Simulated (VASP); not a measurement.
Here is a VASP 6.6.1 calculation.

INCAR

```
  ALGO = Fast
  EDIFF = 1E-7
  ENCUT = 520
  GGA = PE
  ISIF = 2
  ISMEAR = -1
  LASPH = True
  LCHARG = True
  LELF = True
  LREAL = Auto
  LVHAR = True
  LWAVE = False
  NBANDS = 108
  NELM = 100
  PREC = Accurate
  SIGMA = 0.1
```

File KPOINTS:

```
k-points
0
Gamma
  2 2 2
```

File POSCAR:

```
K3P8Rh8
1.0
    0.0000000000      7.8506740000     -0.0000003000
    7.8506740000      0.0000000000     -0.0000003000
    1.9626682500      1.9626682500     -6.5621041500
K Rh P
3 8 8
Direct
    0.0006999944      0.0027865668      0.0002896935
    0.0008161691      0.5033507285      0.0005923174
    0.5004604168      0.3753486111      0.0011073791
    0.3742820238      0.1217531327      0.5034900050
    0.1280115428      0.3783871156      0.4897950070
    0.3763402019      0.6268172947      0.4958829706
    0.1237596947      0.8715174031      0.5058745831
    0.8741789793      0.1206459705      0.5092398147
    0.6275988164      0.3767409920      0.4957441431
    0.8772793183      0.6267308941      0.4968308144
    0.6248609665      0.8711444066      0.5067602518
    0.1682897702      0.1654576566      0.3134319195
    0.3260716383      0.3293861307      0.6836620847
    0.1766863391      0.6792059954      0.3010687880
    0.3278041231      0.8228911692      0.6973178953
    0.6754912354      0.1656516981      0.3167206280
    0.8337376154      0.3304550947      0.6865535121
    0.6736328875      0.6765146782      0.3041883441
    0.8246526094      0.8212537929      0.7007303452
```

Potentials or basis: VASP PAW PBE potentials, release 64 (K_sv, Rh_pv, P).

Launch:

```bash
$ cat potpaw_PBE.64/K_sv/POTCAR potpaw_PBE.64/Rh_pv/POTCAR potpaw_PBE.64/P/POTCAR > POTCAR
$ mpirun -np 1 vasp_std > vasp.out
```

**Question.** Estimate the band gap on the k mesh.

**Answer.** None (metal or under the smearing width).

**Question.** Estimate the pressure.

**Answer.** 1.4 GPa.

Stress tensor (GPa, compression positive):
```
 1.09 -0.01  0.06
-0.01  1.24  0.04
 0.06  0.04  1.84
```

Caveat: the k mesh is coarse (spacing up to 0.48 Å⁻¹), so the values aren't converged.

Time and hardware: the PBE single point behind this (19 atoms in its input) took 9.9 min (wall time) on one MPI rank of Intel Xeon 6975P-C (Granite Rapids). The host was shared with other jobs, which can slow a run.
